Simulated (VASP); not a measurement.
# LiF (Griceite): excitons from the Bethe-Salpeter equation, part 2 of 3

Aim: the optical spectrum of LiF (Griceite) with the electron-hole interaction. The cell is of the rock-salt type, one of the forms listed for this formula. The start is a cell from a database of measured crystal structures.

VASP 6.6.1, plane waves and PAW; the level of theory is named at each step.

So far. Step 2 (Ground state): The cell has a gap of 9.04 eV on mesh and path. Step 3 (Empty bands): WAVECAR now holds 40 bands for 8 electrons. Its independent-particle dielectric tensor has xx, yy, zz = 2.1, 2.1, 2.1 on this mesh, which isn't tested for convergence in mesh or bands and lacks local fields.

### 4. G0W0

This step: G0W0 on PBE; plane waves and PAW (F_GW, Li_GW) (VASP 6.6.1).

G0W0 keeps orbitals and screening fixed and shifts each of the lowest NBANDSGW levels once. LWAVE keeps the quasiparticle levels in WAVECAR, and the W files hold the screened interaction for the next step.

INCAR reads:

```
SYSTEM = LiF
PREC = Accurate
ENCUT = 520
ISMEAR = 0
SIGMA = 0.01
LREAL = .FALSE.
GGA = PE
NBANDS = 40
ALGO = EVGW0
NELMGW = 1
ENCUTGW = 100
NOMEGA = 48
PRECFOCK = Fast
NBANDSGW = 16
LWAVE = .TRUE.
LCHARG = .FALSE.
```

POSCAR reads:

```
LiF
1.0
    0.0000000000      2.0140000000      2.0140000000
    2.0140000000      0.0000000000      2.0140000000
    2.0140000000      2.0140000000      0.0000000000
F Li
1 1
Direct
    0.5000000000      0.5000000000      0.5000000000
    0.0000000000      0.0000000000      0.0000000000
```

KPOINTS reads:

```
Automatic mesh
0
Gamma
4 4 4
0 0 0
```

The projector-augmented-wave data sets are F_GW and Li_GW (PBE family, release 64).

Command:

```bash
mpirun -np 8 vasp_std
```

Output:

```text
[banner, memory and clock lines left out]
running    8 mpi-ranks, on    1 nodes
 distrk:  each k-point on    8 cores,    1 groups
 distr:  one band on    1 cores,    8 groups

 POSCAR found type information on POSCAR F Li
 POSCAR found :  2 types and       2 ions
 [... a notice as in an earlier step ...]

|                                                                             |
|           W    W    AA    RRRRR   N    N  II  N    N   GGGG   !!!           |
|           W    W   A  A   R    R  NN   N  II  NN   N  G    G  !!!           |
|           W    W  A    A  R    R  N N  N  II  N N  N  G       !!!           |
|           W WW W  AAAAAA  RRRRR   N  N N  II  N  N N  G  GGG   !            |
|           WW  WW  A    A  R   R   N   NN  II  N   NN  G    G                |
|           W    W  A    A  R    R  N    N  II  N    N   GGGG   !!!           |
|                                                                             |
|     The default for ENCUTGWSOFT is different in this version of VASP.       |
|     please manually set ENCUTGWSOFT =100 in the INCAR file.                 |
|                                                                             |

 LDA part: xc-table for (Slater+PW92), standard interpolation
 found WAVECAR, reading the header
 POSCAR, INCAR and KPOINTS ok, starting setup
 FFT: planning ... GRIDC
 FFT: planning ... GRID_SOFT
 FFT: planning ... GRID
 reading WAVECAR
 the WAVECAR file was read successfully
 initial charge from wavefunction
 available memory per node:     33.15 GB, setting MAXMEM to     33950

 The Fermi energy was updated, please check that it is located mid-gap
 values below the HOMO (VB) or above the LUMO (CB) will cause erroneous energies
 E-fermi :   1.3221

 calculate exact exchange contribution
 the WAVEDER file was read successfully
energies w=
    0.000    0.000    0.894    0.000    1.785    0.000    2.668    0.000
    3.542    0.000    4.403    0.000    5.250    0.000    6.081    0.000
    6.898    0.000    7.699    0.000    8.486    0.000    9.260    0.000
   10.023    0.000   10.777    0.000   11.524    0.000   12.267    0.000
   13.009    0.000   13.752    0.000   14.500    0.000   15.256    0.000
   16.025    0.000   16.809    0.000   17.615    0.000   18.447    0.000
   19.310    0.000   20.212    0.000   21.159    0.000   22.162    0.000
   23.230    0.000   24.378    0.000   25.618    0.000   26.970    0.000
   28.459    0.000   30.111    0.000   31.967    0.000   34.073    0.000
   36.493    0.000   39.313    0.000   42.652    0.000   46.678    0.000
   51.634    0.000   57.894    0.000   66.055    0.000   77.131    0.000
   93.005    0.000  117.596    0.000  160.653    0.000  255.000    0.000
 responsefunction array rank=      48
 LDA part: xc-table for (Slater+PW92), standard interpolation

 min. memory requirement per mpi rank     46.0 MB, per node    368.3 MB

 allocating   6 responsefunctions rank=    48
 shmem allocating  48 responsefunctions rank=    48
 response function shared by NCSHMEM nodes    1
 Doing            6  frequencies on each core in blocks of           48
NQ=   1    0.0000    0.0000    0.0000,
|.........|.........|.........|.........|.........|.........|.........|.........
 performed         28000 updates of chi_q(r,r)
 total number of BLAS operations          0.17 Gflops
NQ=   2    0.2500    0.0000    0.0000,
|.........|.........|.........|.........|.........|.........|.........|.........
 performed        102000 updates of chi_q(r,r)
 total number of BLAS operations          1.12 Gflops
NQ=   3    0.5000    0.0000    0.0000,
|.........|.........|.........|.........|.........|.........|.........|.........
 performed        153000 updates of chi_q(r,r)
 total number of BLAS operations          1.79 Gflops
NQ=   4    0.2500    0.2500    0.0000,
|.........|.........|.........|.........|.........|.........|.........|.........
 performed        218000 updates of chi_q(r,r)
 total number of BLAS operations          2.76 Gflops
NQ=   5    0.5000    0.2500    0.0000,
|.........|.........|.........|.........|.........|.........|.........|.........
 performed        313000 updates of chi_q(r,r)
 total number of BLAS operations          3.80 Gflops
NQ=   6   -0.2500    0.2500    0.0000,
|.........|.........|.........|.........|.........|.........|.........|.........
 performed        395000 updates of chi_q(r,r)
 total number of BLAS operations          4.75 Gflops
NQ=   7    0.5000    0.5000    0.0000,
|.........|.........|.........|.........|.........|.........|.........|.........
 performed        441000 updates of chi_q(r,r)
 total number of BLAS operations          5.35 Gflops
NQ=   8   -0.2500    0.5000    0.2500,
|.........|.........|.........|.........|.........|.........|.........|.........
 performed        508000 updates of chi_q(r,r)
 total number of BLAS operations          5.90 Gflops
 resolving degeneracies of screened two electron integrals

 calculate QP shifts <psi_nk| G(iteration)W_0 |psi_nk>: iteration 1
 writing wavefunctions
 entering main loop
```

Wall time 3 s (8 MPI ranks of AMD EPYC 9R45, shared host); peak memory 0.77 GiB.

From OUTCAR (step 4):

```text
The static configuration has the point symmetry O_h .

 Found      8 irreducible k-points:

   k-points           NKPTS =      8   k-points in BZ     NKDIM =     64   number of bands    NBANDS=     40

   NELECT =       8.0000    total number of electrons

 E-fermi :   1.3221

 QP shifts <psi_nk| G(iteration)W_0 |psi_nk>: iteration 1
 for sc-GW calculations column KS-energies equals QP-energies in previous step
 and V_xc(KS)=  KS-energies - (<T + V_ion + V_H > + <T+V_H+V_ion>^1  + <V_x>^1)
 k-point   1 :       0.0000    0.0000    0.0000
  band No.  KS-energies  QP-energies   sigma(KS)   V_xc(KS)     V^pw_x(r,r')   Z            occupation Imag(sigma)
      1     -23.2249     -27.8285     -28.0467     -22.3155     -36.5127       0.8032       2.0000       1.0948
      2      -3.2015      -5.7719     -26.0120     -22.8783     -30.6853       0.8202       2.0000       0.1007
      3      -3.2015      -5.7719     -26.0120     -22.8783     -30.6853       0.8202       2.0000       0.1007
      4      -3.2015      -5.7719     -26.0120     -22.8783     -30.6853       0.8202       2.0000       0.1007
      5       5.8457       7.5049      -8.4466     -10.3299      -5.3543       0.8810       0.0000      -0.0667
      6      20.7342      23.3023      -5.3971      -8.4095      -1.5577       0.8525       0.0000      -0.1582
      7      20.7342      23.3023      -5.3971      -8.4095      -1.5577       0.8525       0.0000      -0.1582
      8      20.7342      23.3023      -5.3971      -8.4095      -1.5577       0.8525       0.0000      -0.1582
    ...

 k-point   2 :       0.2500    0.0000    0.0000
  band No.  KS-energies  QP-energies   sigma(KS)   V_xc(KS)     V^pw_x(r,r')   Z            occupation Imag(sigma)
      1     -22.9916     -27.4249     -28.3088     -22.6054     -36.7651       0.7773       2.0000       1.0381
      2      -4.5836      -7.4510     -24.1310     -20.6067     -28.6292       0.8136       2.0000       0.1063
      3      -3.3223      -5.9213     -25.9053     -22.7326     -30.5759       0.8192       2.0000       0.1013
      4      -3.3223      -5.9213     -25.9053     -22.7326     -30.5759       0.8192       2.0000       0.1013
      5       7.1160       8.9818      -8.7436     -10.8636      -5.7028       0.8801       0.0000      -0.0661
      6      14.7337      16.8525      -7.6607     -10.1182      -4.2216       0.8622       0.0000      -0.0918
      7      17.3313      19.6633      -5.5612      -8.2256      -2.0410       0.8752       0.0000      -0.0903
      8      17.3313      19.6633      -5.5612      -8.2256      -2.0410       0.8752       0.0000      -0.0903
    ...

 k-point   3 :       0.5000    0.0000    0.0000
  band No.  KS-energies  QP-energies   sigma(KS)   V_xc(KS)     V^pw_x(r,r')   Z            occupation Imag(sigma)
      1     -22.7433     -27.0544     -28.6209     -22.9414     -37.0628       0.7591       2.0000       0.9799
      2      -5.7433      -8.8282     -22.9350     -19.1119     -27.4222       0.8069       2.0000       0.1179
      3      -3.4393      -6.0701     -25.8212     -22.6127     -30.4947       0.8200       2.0000       0.1001
      4      -3.4393      -6.0701     -25.8212     -22.6127     -30.4947       0.8200       2.0000       0.1001
      5       7.5649       9.3472      -7.0700      -9.0763      -3.9159       0.8884       0.0000      -0.0665
      6      13.5059      16.0493     -10.6799     -13.6900      -7.3640       0.8450       0.0000      -0.0966
      7      15.6818      17.9495      -5.4021      -7.9819      -2.0029       0.8790       0.0000      -0.0768
      8      15.6818      17.9495      -5.4021      -7.9819      -2.0029       0.8790       0.0000      -0.0768
    ...

[... 7 parts as in an earlier step ...]

[... 5 further parts left out ...]
```

This step gave:

```yaml
quasiparticle_gap_on_the_mesh: 13.28 eV
smallest_direct_quasiparticle_gap_on_the_mesh: 13.28 eV
gap_of_the_starting_orbitals_on_the_mesh: 9.047 eV
```

GW takes the gap from 9.047 to 13.277 eV. The value holds for 40 bands, ENCUTGW = 100 eV and this mesh, and isn't shown to be converged in them.

### 5. BSE, Tamm-Dancoff

This step: BSE on G0W0 on PBE; plane waves and PAW (F_GW, Li_GW) (VASP 6.6.1).

The Bethe-Salpeter equation adds the screened attraction of electron and hole to the quasiparticle pairs; ANTIRES = 0 leaves out the coupling to antiresonant pairs.

INCAR reads:

```
SYSTEM = LiF
PREC = Accurate
ENCUT = 520
ISMEAR = 0
SIGMA = 0.01
LREAL = .FALSE.
GGA = PE
NBANDS = 40
ALGO = BSE
NBANDSO = 3
NBANDSV = 4
OMEGAMAX = 25
NEDOS = 1000
CSHIFT = 0.1
PRECFOCK = Fast
LWAVE = .FALSE.
LCHARG = .FALSE.
ENCUTGW = 100
ANTIRES = 0
```

POSCAR is that of step 4.

KPOINTS is that of step 4.

Command:

```bash
mpirun -np 8 vasp_std
```

Output:

```text
[banner, memory and clock lines left out]
running    8 mpi-ranks, on    1 nodes
 distrk:  each k-point on    8 cores,    1 groups
 distr:  one band on    1 cores,    8 groups

 POSCAR found type information on POSCAR F Li
 POSCAR found :  2 types and       2 ions
|                                                                             |
|           W    W    AA    RRRRR   N    N  II  N    N   GGGG   !!!           |
|           W    W   A  A   R    R  NN   N  II  NN   N  G    G  !!!           |
|           W    W  A    A  R    R  N N  N  II  N N  N  G       !!!           |
|           W WW W  AAAAAA  RRRRR   N  N N  II  N  N N  G  GGG   !            |
|           WW  WW  A    A  R   R   N   NN  II  N   NN  G    G                |
|           W    W  A    A  R    R  N    N  II  N    N   GGGG   !!!           |
|                                                                             |
|     For optimal performance we recommend to set                             |
|       NCORE = 2 up to number-of-cores-per-socket                            |
|     NCORE specifies how many cores store one orbital (NPAR=cpu/NCORE).      |
|     This setting can greatly improve the performance of VASP for DFT.       |
|     The default, NCORE=1 might be grossly inefficient on modern             |
|     multi-core architectures or massively parallel machines. Do your        |
|     Unfortunately you need to use the default for GW and RPA                |
|     calculations (for HF NCORE is supported but not extensively tested      |
|     yet).                                                                   |
|                                                                             |

|                                                                             |
|           W    W    AA    RRRRR   N    N  II  N    N   GGGG   !!!           |
|           W    W   A  A   R    R  NN   N  II  NN   N  G    G  !!!           |
|           W    W  A    A  R    R  N N  N  II  N N  N  G       !!!           |
|           W WW W  AAAAAA  RRRRR   N  N N  II  N  N N  G  GGG   !            |
|           WW  WW  A    A  R   R   N   NN  II  N   NN  G    G                |
|           W    W  A    A  R    R  N    N  II  N    N   GGGG   !!!           |
|                                                                             |
|     The default for ENCUTGWSOFT is different in this version of VASP.       |
|     please manually set ENCUTGWSOFT =100 in the INCAR file.                 |
|                                                                             |

 LDA part: xc-table for (Slater+PW92), standard interpolation
 found WAVECAR, reading the header
 POSCAR, INCAR and KPOINTS ok, starting setup
 FFT: planning ... GRIDC
 FFT: planning ... GRID_SOFT
 FFT: planning ... GRID
 reading WAVECAR
 the WAVECAR file was read successfully
 initial charge from wavefunction
 available memory per node:     33.60 GB, setting MAXMEM to     34410

 The Fermi energy was updated, please check that it is located mid-gap
 values below the HOMO (VB) or above the LUMO (CB) will cause erroneous energies
 E-fermi :   0.8665

 the WAVEDER file was read successfully
 responsefunction array rank=      48

 min. memory requirement per mpi rank     40.2 MB, per node    321.3 MB

 Doing            0  frequencies on each core in blocks of            0
 Found all WFULLXXXX.tmp files
 reading now WFULL0001.tmp
 reading now WFULL0002.tmp
 reading now WFULL0003.tmp
 reading now WFULL0004.tmp
 reading now WFULL0005.tmp
 reading now WFULL0006.tmp
 reading now WFULL0007.tmp
 reading now WFULL0008.tmp
 parallelization over k-points
 Using distributed matrix
 Using distributed eigensolver
 allocating two-electron 4 orbital integral table    3    4    3    4
 BSE setting up matrix
 available memory per node:     33.60 GB, setting MAXMEM to     34404
 Calculate matrix elements of the BSE Hamiltonian:
 Workload is divided into blocks of two-electron 4 orbital integrals computed in
  parallel.
 Each block/integral has dimensions  of (   3,   4,   3,   4) orbitals
 Total number of blocks/integrals:                 2080
 Number of spins:                                     1
 Number of kpoints:                                  64
 Spin channel:                                        1
  Number of blocks of unoccupied bands:               1
  Number of blocks of occupied bands:                 1
 Number of rows/columns of blocks:                   64

                                                        Time (sec)
               Integrals                 Ranks       Real         CPU
  [         1 -        512/      2080]     8         0.12        0.00
  [       513 -       1024/      2080]     8         0.24        0.00
  [      1025 -       1536/      2080]     8         0.35        0.00
  [      1537 -       2048/      2080]     8         0.46        0.00
  [      2049 -       2080/      2080]     8         0.47        0.00

 BSE redistributing all elements
 BSE diagonalizing matrix PDSYEVX_ZHEEVX_DESC
 BSE calculating oscillator strength
```

Run time: 1.4 s. Hardware: 8 MPI ranks; peak memory 0.79 GiB; 6.3 s of CPU time.

From OUTCAR (step 5):

```text
   NELECT =       8.0000    total number of electrons

 E-fermi :   0.8665

[... 8 parts as in an earlier step ...]

[... 2 further parts left out ...]
```

Numbers from this step:

* lowest excitation: 10.69 eV
* direct gap less the lowest excitation: 2.590 eV

The imaginary dielectric function, xx has structure finer than the step of the table below, so its rows give means over 0.5 eV, whole bins alone (the curve runs from 0 to 25 eV). Peaks (eV: height): 10.71: 12.8, 12.01: 9.02, 14.64: 3.02, 18.22: 2.84, 18.84: 2.60, 19.29: 2.73, 20.80: 4.26.

From 3 filled and 4 empty bands alone, without any pair above OMEGAMAX = 25 eV, so strength is missing wherever others contribute; lines are broadened by CSHIFT, which also makes the tail under the first line. Table of imaginary dielectric function, xx by photon energy; means over each step:

```csv
photon energy (eV),"imaginary dielectric function, xx"
1.0,8.8e-4
1.5,0.00136
2.0,0.00184
2.5,0.00238
3.0,0.00297
3.5,0.00366
4.0,0.00444
4.5,0.00537
5.0,0.00650
5.5,0.00791
6.0,0.00968
6.5,0.0120
7.0,0.0152
7.5,0.0198
8.0,0.0270
8.5,0.0389
9.0,0.0620
9.5,0.119
10.0,0.351
10.5,5.07
11.0,2.45
11.5,0.661
12.0,4.33
12.5,0.562
13.0,0.317
13.5,0.771
14.0,0.212
14.5,1.38
15.0,1.34
15.5,0.306
16.0,1.38
16.5,1.05
17.0,0.443
17.5,0.159
18.0,1.01
18.5,1.09
19.0,1.64
19.5,0.983
20.0,0.336
20.5,1.20
21.0,1.92
21.5,1.55
22.0,0.875
22.5,0.452
23.0,0.163
23.5,0.0403
24.0,0.0233
24.5,0.0164
```

(Continued in part 3 of 3.)

[Lines on the potential files, build, host, timing and source positions are cut from VASP's logs without a mark.]

[Logs are printed without paths, hosts, clocks, repeated set-up lines and the standing remarks that a program may print on its own settings, such as how far it seeks lower states.]

[Hosts, paths, dates, database ids (printed as entryN), source tags and the programs' standing remarks are cut or masked in the printed files.]

[Pressures printed for these runs are not shown converged in the cutoff: they can be off by several GPa and have the wrong sign.]

[In band tables of VASP the shares of atoms and orbitals are scaled to a sum of 1 inside the atoms' spheres.]
